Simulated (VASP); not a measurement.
# FeSi (P2_13) in VASP: notebook

Runs on FeSi. Level: LDA. Tasks: single point, relaxation of cell and atoms.

Everything below comes from runs of VASP 6.6.1. Logs are shortened: lines on timing, memory, paths and dates and some standing lists are left out, and cuts for length are marked.

## 1. The cell of the first run

It takes space group P2_13 (No. 198, cubic). Conventional cell: a = 4.369 Å, b = 4.369 Å, c = 4.369 Å, α = 90.00°, β = 90.00°, γ = 90.00°. Within 3.0 Å of Fe (site symmetry 3) lie 7 Si at 2.24 to 2.45 Å and 6 Fe at 2.68 Å. Within 3.0 Å of Si (site symmetry 3) lie 7 Fe at 2.24 to 2.45 Å and 6 Si at 2.71 Å.

## 2. Single point, LDA

INCAR reads:

```
PREC     = Accurate       # precision mode
ENCUT    = 520            # plane-wave cutoff, eV
EDIFF    = 1E-6           # SCF threshold, eV
ISMEAR   = 0              # smearing method
SIGMA    = 0.01           # smearing width, eV
LREAL    = F              # projectors in reciprocal space
LASPH    = T              # aspherical terms in the spheres
NELM     = 60             # most SCF steps
ALGO     = Normal         # electronic algorithm
ISIF     = 2              # what is computed and relaxed
LWAVE    = F              # write WAVECAR
LCHARG   = T              # write CHGCAR
LELF     = T              # ELF
LVHAR    = T            
NBANDS   = 34             # bands
```

KPOINTS reads:

```
regular mesh
0
Gamma
  8 8 8
```

POSCAR reads:

```
FeSi
1.0
    4.3689607595      0.0000000000      0.0000000000
    0.0000000000      4.3689607595      0.0000000000
    0.0000000000      0.0000000000      4.3689607595
Fe Si
4 4
Direct
    0.1368084300      0.1368084300      0.1368084300
    0.3631915700      0.8631915700      0.6368084300
    0.6368084300      0.3631915700      0.8631915700
    0.8631915700      0.6368084300      0.3631915700
    0.8408111435      0.8408111435      0.8408111435
    0.6591888565      0.1591888565      0.3408111435
    0.3408111435      0.6591888565      0.1591888565
    0.1591888565      0.3408111435      0.6591888565
```

Potentials or basis: VASP PAW LDA potentials, release 64 (Fe, Si).

Started as:

```sh
$ cat potpaw_LDA.64/Fe/POTCAR potpaw_LDA.64/Si/POTCAR > POTCAR
$ mpirun -np 1 vasp_std > vasp.out
```

OUTCAR:

```text
PREC = Accurate
   ENCUT = 520
   EDIFF = 1E-6
   ISMEAR = 0
   LREAL = F
   LASPH = T
   NELM = 60
   ISIF = 2

 ion  position               nearest neighbor table
   1  0.137  0.137  0.137-   5 2.24   8 2.27   7 2.27   6 2.27   7 2.45   8 2.45   6 2.45   3 2.68
                             4 2.68   2 2.68   2 2.68   4 2.68   3 2.68
   2  0.363  0.863  0.637-   6 2.24   7 2.27   5 2.27   8 2.27   7 2.45   8 2.45   5 2.45   1 2.68
                             1 2.68   3 2.68   3 2.68   4 2.68   4 2.68
   3  0.637  0.363  0.863-   7 2.24   6 2.27   5 2.27   8 2.27   8 2.45   6 2.45   5 2.45   1 2.68
                             4 2.68   2 2.68   2 2.68   4 2.68   1 2.68
   4  0.863  0.637  0.363-   8 2.24   5 2.27   7 2.27   6 2.27   6 2.45   5 2.45   7 2.45   1 2.68
                             3 2.68   2 2.68   1 2.68   2 2.68   3 2.68
   5  0.841  0.841  0.841-   1 2.24   4 2.27   3 2.27   2 2.27   3 2.45   4 2.45   2 2.45   6 2.71
                             7 2.71   8 2.71   6 2.71   8 2.71   7 2.71
   6  0.659  0.159  0.341-   2 2.24   3 2.27   1 2.27   4 2.27   3 2.45   4 2.45   1 2.45   8 2.71
                             5 2.71   5 2.71   7 2.71   7 2.71   8 2.71
   7  0.341  0.659  0.159-   3 2.24   2 2.27   1 2.27   4 2.27   4 2.45   2 2.45   1 2.45   8 2.71
                             5 2.71   8 2.71   6 2.71   6 2.71   5 2.71
   8  0.159  0.341  0.659-   4 2.24   1 2.27   3 2.27   2 2.27   2 2.45   1 2.45   3 2.45   7 2.71
                             5 2.71   7 2.71   5 2.71   6 2.71   6 2.71

  LATTYP: Found a simple cubic cell.
 ALAT       =     4.3689607595

  Lattice vectors:

 A1 = (   4.3689607595,   0.0000000000,   0.0000000000)
 A2 = (   0.0000000000,   4.3689607595,   0.0000000000)
 A3 = (   0.0000000000,   0.0000000000,   4.3689607595)

Analysis of symmetry for initial positions (statically):
=====================================================================
 Subroutine PRICEL returns:
 Original cell was already a primitive cell.

 Routine SETGRP: Setting up the symmetry group for a
 simple cubic supercell.

 Subroutine GETGRP returns: Found 12 space group operations
 (whereof  3 operations were pure point group operations)
 out of a pool of 48 trial point group operations.

The static configuration has the point symmetry C_3 .
 The point group associated with its full space group is T   .

Analysis of symmetry for dynamics (positions and initial velocities):
=====================================================================
 Subroutine PRICEL returns:
 Original cell was already a primitive cell.

 Routine SETGRP: Setting up the symmetry group for a
 simple cubic supercell.

 Subroutine GETGRP returns: Found 12 space group operations
 (whereof  3 operations were pure point group operations)
 out of a pool of 48 trial point group operations.

The dynamic configuration has the point symmetry C_3 .
 The point group associated with its full space group is T   .

 Subroutine INISYM returns: Found 12 space group operations
 (whereof  3 operations are pure point group operations),
 and found     1 'primitive' translations

----------------------------------------------------------------------------------------

                                     Primitive cell

  volume of cell :      83.3939

  direct lattice vectors                    reciprocal lattice vectors
     4.368960760  0.000000000  0.000000000     0.228887384  0.000000000  0.000000000
     0.000000000  4.368960760  0.000000000     0.000000000  0.228887384  0.000000000
     0.000000000  0.000000000  4.368960760     0.000000000  0.000000000  0.228887384

  length of vectors
     4.368960760  4.368960760  4.368960760     0.228887384  0.228887384  0.228887384

  position of ions in fractional coordinates (direct lattice)
     0.136808430  0.136808430  0.136808430
     0.363191570  0.863191570  0.636808430
     0.636808430  0.363191570  0.863191570
     0.863191570  0.636808430  0.363191570
     0.840811143  0.840811143  0.840811143
     0.659188857  0.159188857  0.340811143
     0.340811143  0.659188857  0.159188857
     0.159188857  0.340811143  0.659188857

  ion indices of the primitive-cell ions
   primitive index   ion index
                 1           1
                 2           2
                 3           3
                 4           4
                 5           5
                 6           6
                 7           7
                 8           8

----------------------------------------------------------------------------------------

 KPOINTS: regular mesh

Automatic generation of k-mesh.
 Grid dimensions read from file:
 generate k-points for:    8    8    8

 Generating k-lattice:

  Cartesian coordinates                     Fractional coordinates (reciprocal lattice)
     0.028610923  0.000000000  0.000000000     0.125000000  0.000000000  0.000000000
     0.000000000  0.028610923  0.000000000     0.000000000  0.125000000  0.000000000
     0.000000000  0.000000000  0.028610923     0.000000000  0.000000000  0.125000000

  Length of vectors
     0.028610923  0.028610923  0.028610923

  Shift w.r.t. Gamma in fractional coordinates (k-lattice)
     0.000000000  0.000000000  0.000000000

 Subroutine IBZKPT returns following result:
 ===========================================

 Found     45 irreducible k-points:

 Following reciprocal coordinates:
            Coordinates               Weight
  0.000000  0.000000  0.000000      1.000000
  0.125000  0.000000  0.000000      6.000000
  0.250000  0.000000  0.000000      6.000000
  0.375000  0.000000  0.000000      6.000000
  0.500000  0.000000  0.000000      3.000000
  0.125000  0.125000  0.000000     12.000000
[... 16 lines left out ...]
  0.250000  0.125000  0.125000     24.000000
  0.375000  0.125000  0.125000     24.000000
 [... further k-points ...]
   k-points           NKPTS =     45   k-points in BZ     NKDIM =     45   number of bands    NBANDS=     34
   number of dos      NEDOS =    301   number of ions     NIONS =      8
   total plane-waves  NPLWV =  32768
   dimension x,y,z NGX =    32 NGY =   32 NGZ =   32
   dimension x,y,z NGXF=    64 NGYF=   64 NGZF=   64
   ions per type =               4   4
   NGX,Y,Z   is equivalent  to a cutoff of  12.18, 12.18, 12.18 a.u.
   NGXF,Y,Z  is equivalent  to a cutoff of  24.35, 24.35, 24.35 a.u.
 SYSTEM =  unknown system
   PREC   = accura    normal or accurate (medium, high low for compatibility)
   ISTART =      0    job   : 0-new  1-cont  2-samecut
   ICHARG =      2    charge: 1-file 2-atom 10-const
   ISPIN  =      1    spin polarized calculation?
   LNONCOLLINEAR =      F non collinear calculations
   LSORBIT =      F    spin-orbit coupling
   LASPH  =      T    aspherical Exc in radial PAW
   ENCUT  =  520.0 eV  38.22 Ry    6.18 a.u.   8.12  8.12  8.12*2*pi/ulx,y,z
   NELM   =     60;   NELMIN=  2; NELMDL= -5     # of ELM steps
   EDIFF  = 0.1E-05   stopping-criterion for ELM
   LREAL  =      F    real-space projection
   EDIFFG = 0.1E-04   stopping-criterion for IOM
   NSW    =      0    number of steps for IOM
   IBRION =     -1    ionic relax: 0-MD 1-quasi-New 2-CG
   NFREE  =      0    steps in history (QN), initial steepest desc. (CG)
   ISIF   =      2    stress and relaxation
   ISYM   =      2    0-nonsym 1-usesym 2-fastsym
   POTIM  = 0.5000    time-step for ionic-motion
   TEBEG  =    0.0;   TEEND  =   0.0 temperature during run
   PSTRESS=    0.0 pullay stress
   NELECT =      48.0000    total number of electrons
   NUPDOWN=      -1.0000    fix difference up-down
   EMIN   =  10.00;   EMAX   =-10.00  energy-range for DOS
   EFERMI =   0.00;   METHOD = LEGACY
   ISMEAR =     0;   SIGMA  =   0.01  broadening in eV -4-tet -1-fermi 0-gaus
   EFERMI_NEDOS =   21; number of points for ismear=-14 and -15
   IALGO  =     38    algorithm
   IMIX   =      4    mixing-type and parameters
     AMIX     =   0.40;   BMIX     =  1.00
     AMIX_MAG =   1.60;   BMIX_MAG =  1.00
  volume/ion in A,a.u.               =      10.42        70.35
  Fermi-wavevector in a.u.,A,eV,Ry     =   1.361791  2.573412 25.231657  1.854474
  Thomas-Fermi vector in A             =   2.488337
   LORBIT       =      0    0 simple, 1 ext, 2 COOP (PROOUT), +10 PAW based schemes
   GGA     = CA    functional components
   LHFCALC =     F    Hartree Fock is set to
   AEXX    =    0.0000 exact exchange contribution
   IVDW    =     0    specifies the selected vdW correction
   LEPSILON=     F    determine dielectric tensor
   LRPA    =     F    only Hartree local field effects (RPA)
 non-spin polarized calculation
 Gauss-broadening in eV      SIGMA  =   0.01
  energy-cutoff  :      520.00
  volume of cell :       83.39
 maximum number of plane-waves:      2276
   NGX = 17   NGY = 17   NGZ = 17

 number of electron      47.9999998 magnetization

 Free energy of the ion-electron system (eV)
  ---------------------------------------------------
  ext. energy  EPLUGINS =         0.00000000
  ---------------------------------------------------
  free energy    TOTEN  =       -66.55460408 eV

  energy without entropy =      -66.55460408  energy(sigma->0) =      -66.55460408

 E-fermi :  10.4274     XC(G=0): -13.2371

 val. band max:       10.3655452776   @ k =   0.2500   0.1250   0.1250
 cond. band min:      10.4952848956   @ k =   0.3750   0.1250   0.1250
 fundamental gap:      0.1297396179
 Fermi energy:        10.4273513782

 k-point     1 :       0.0000    0.0000    0.0000
  band No.  band energies     occupation
      1      -3.2280      2.00000
      2       2.2829      2.00000
      3       2.2829      2.00000
      4       2.2829      2.00000
      5       5.1281      2.00000
      6       5.1281      2.00000
[... 26 lines left out ...]
     33      14.9627      0.00000
     34      14.9627      0.00000

 k-point     2 :       0.1250    0.0000    0.0000
  band No.  band energies     occupation
      1      -3.1071      2.00000
      2       1.5103      2.00000
      3       2.3503      2.00000
      4       2.8615      2.00000
      5       4.6409      2.00000
      6       5.2046      2.00000
[... 806 lines left out ...]
 k-point    24 :       0.3750    0.1250    0.1250
  band No.  band energies     occupation
      1      -1.9392      2.00000
      2      -0.2704      2.00000
      3       2.3080      2.00000
      4       3.2688      2.00000
      5       4.0985      2.00000
      6       4.8691      2.00000
[... 26 lines left out ...]
     33      14.9018      0.00000
     34      15.6045      0.00000

 [... further k-points ...]

------------------------ aborting loop because EDIFF is reached ----------------------------------------

  FORCE on cell =-STRESS in cart. coord.  units (eV):
  Direction    XX          YY          ZZ          XY          YZ          ZX
  --------------------------------------------------------------------------------------
  -------------------------------------------------------------------------------------
  Total        0.4429555      0.4429555      0.4429555     -0.0000000     -0.0000000     -0.0000000
  in kB        8.5101319      8.5101319      8.5101319     -0.0000000     -0.0000000     -0.0000000
  external PRESSURE =       8.5101319 kB  Pullay stress =       0.0000000 kB

 VOLUME and BASIS-vectors are now :
 -----------------------------------------------------------------------------
  energy-cutoff  :      520.00
  volume of cell :       83.39
      direct lattice vectors                 reciprocal lattice vectors
     4.368960760  0.000000000  0.000000000     0.228887384  0.000000000  0.000000000
     0.000000000  4.368960760  0.000000000     0.000000000  0.228887384  0.000000000
     0.000000000  0.000000000  4.368960760     0.000000000  0.000000000  0.228887384

 POSITION                                       TOTAL-FORCE (eV/Angst)
 -----------------------------------------------------------------------------------
      0.59771      0.59771      0.59771         0.028324      0.028324      0.028324
      1.58677      3.77125      2.78219        -0.028324     -0.028324      0.028324
      2.78219      1.58677      3.77125         0.028324     -0.028324     -0.028324
      3.77125      2.78219      1.58677        -0.028324      0.028324     -0.028324
      3.67347      3.67347      3.67347         0.004294      0.004294      0.004294
      2.87997      0.69549      1.48899        -0.004294     -0.004294      0.004294
      1.48899      2.87997      0.69549         0.004294     -0.004294     -0.004294
      0.69549      1.48899      2.87997        -0.004294      0.004294     -0.004294
 -----------------------------------------------------------------------------------
    total drift:                                0.000000     -0.000000     -0.000000

  FREE ENERGIE OF THE ION-ELECTRON SYSTEM (eV)
  ---------------------------------------------------
  free  energy   TOTEN  =       -66.5546040754 eV

  energy  without entropy=      -66.5546040754  energy(sigma->0) =      -66.55460408
```

Wall time 2 min (1 thread of Intel Xeon Platinum 8375C at 2.90GHz (Ice Lake), shared host); peak memory 0.21 GiB.

What came out:

| Item | Value |
| --- | --- |
| Free energy | -66.5546 eV |
| Pressure | 0.9 GPa |
| Largest force | 0.049 eV/Å |
| Band gap on the k mesh | 0.13 eV, indirect (least direct gap 0.16 eV) |

Forces in eV/Å, atoms in the order of the input:
```
Fe   0.028  0.028  0.028
Fe  -0.028 -0.028  0.028
Fe   0.028 -0.028 -0.028
Fe  -0.028  0.028 -0.028
Si   0.004  0.004  0.004
Si  -0.004 -0.004  0.004
Si   0.004 -0.004 -0.004
Si  -0.004  0.004 -0.004
```

## 3. Relaxation of cell and atoms, LDA

This run uses another cell than the first one, of 11.78 Å³/atom, 1.130 times its volume.

INCAR reads:

```
SYSTEM = FeSi
PREC = Accurate ; ENCUT = 600
EDIFF = 1E-6 ; ISMEAR = 0
SIGMA = 0.01 ; LREAL = .False.
LASPH = .True. ; NELM = 80
ALGO = Normal ; ISIF = 3
LWAVE = .False. ; LCHARG = .False.
GGA = CA ; IBRION = 2
NSW = 80 ; EDIFFG = -0.005
```

KPOINTS reads:

```
regular mesh
0
Gamma
  8 8 8
  0 0 0
```

POSCAR reads:

```
FeSi
1.0
    4.5507000000      0.0000000000      0.0000000000
    0.0000000000      4.5507000000      0.0000000000
    0.0000000000      0.0000000000      4.5507000000
Fe Si
4 4
Direct
    0.1365200000      0.1365200000      0.1365200000
    0.3634800000      0.8634800000      0.6365200000
    0.6365200000      0.3634800000      0.8634800000
    0.8634800000      0.6365200000      0.3634800000
    0.8424000000      0.8424000000      0.8424000000
    0.6576000000      0.1576000000      0.3424000000
    0.3424000000      0.6576000000      0.1576000000
    0.1576000000      0.3424000000      0.6576000000
```

Potentials or basis: VASP PAW LDA potentials, release 64 (Fe, Si).

Started as:

```sh
$ cat potpaw_LDA.64/Fe/POTCAR potpaw_LDA.64/Si/POTCAR > POTCAR
$ mpirun -np 1 vasp_std > vasp.out
```

Run time: 17 min. Hardware: 1 thread of Intel Xeon Platinum 8375C at 2.90GHz (Ice Lake), shared host; peak memory 0.26 GiB.

Results (log left out):

| Item | Value |
| --- | --- |
| Free energy | -66.5587 eV |
| Relaxed volume | 10.45 Å³/atom |
| Relaxed cell | a = 4.373 Å, b = 4.373 Å, c = 4.373 Å, α = 90.00°, β = 90.00°, γ = 90.00° |
| Space group after relaxing (to 0.05 Å) | P2_13 (No. 198) |
| Energy gained by relaxing | 113.0 meV/atom |
| Ionic steps | 11 |
| Pressure after relaxing | 0.0 GPa |
| Largest force after relaxing | 0.004 eV/Å |
| Band gap on the k mesh | 0.13 eV, indirect (least direct gap 0.15 eV) |

Forces on the atoms (eV/Å):
```
Fe   0.002  0.002  0.002
Fe  -0.002 -0.002  0.002
Fe   0.002 -0.002 -0.002
Fe  -0.002  0.002 -0.002
Si  -0.002 -0.002 -0.002
Si   0.002  0.002 -0.002
Si  -0.002  0.002  0.002
Si   0.002 -0.002  0.002
```

Step by step:
| step | energy change (eV) | largest force (eV/Å) | pressure (GPa) | volume (Å³) |
| --- | --- | --- | --- | --- |
| 1 | 0.0000 | 0.3611 | -24.25 | 94.24 |
| 2 | 0.9575 | 1.2371 | 57.01 | 71.96 |
| 3 | -0.8973 | 0.1409 | -1.15 | 84.10 |
| 4 | -0.8986 | 0.1593 | -0.29 | 83.81 |
| 5 | -0.8986 | 0.1725 | 0.31 | 83.61 |
| 6 | -0.9031 | 0.0649 | 0.48 | 83.55 |
| 7 | -0.9034 | 0.0326 | 0.41 | 83.53 |
| 8 | -0.9033 | 0.0039 | -0.67 | 83.83 |
| 9 | -0.9036 | 0.0187 | -0.12 | 83.67 |
| 10 | -0.9037 | 0.0075 | -0.03 | 83.64 |
| 11 | -0.9037 | 0.0037 | -0.02 | 83.62 |

Final structure:
```yaml
crystal:
  lattice:
    - [4.37299, 0.00000, 0.00000]
    - [0.00000, 4.37299, 0.00000]
    - [0.00000, 0.00000, 4.37299]
  atoms:
    - { symbol: Fe, position: [0.13716, 0.13716, 0.13716] }
    - { symbol: Fe, position: [0.36284, 0.86284, 0.63716] }
    - { symbol: Fe, position: [0.63716, 0.36284, 0.86284] }
    - { symbol: Fe, position: [0.86284, 0.63716, 0.36284] }
    - { symbol: Si, position: [0.84088, 0.84088, 0.84088] }
    - { symbol: Si, position: [0.65912, 0.15912, 0.34088] }
    - { symbol: Si, position: [0.34088, 0.65912, 0.15912] }
    - { symbol: Si, position: [0.15912, 0.34088, 0.65912] }
```

Levels at points of the mesh, in eV from the valence-band top:
```tsv
k point	band 21	band 22	band 23	band 24	band 25	band 26	band 27	band 28
(0.00, 0.00, 0.00)	-0.29	-0.29	-0.05	-0.05	0.69	0.69	0.69	3.29
(0.50, 0.00, 0.00)	-0.41	-0.41	-0.02	-0.02	0.18	0.18	1.82	1.82
(0.50, 0.50, 0.00)	-1.09	-1.09	-0.38	-0.38	0.66	0.66	1.38	1.38
(0.50, 0.50, 0.50)	-0.71	-0.71	-0.71	-0.71	0.48	0.48	0.48	0.48
```

Caveat: the volume moved by -11 % from the deposited cell, more than functionals usually miss.
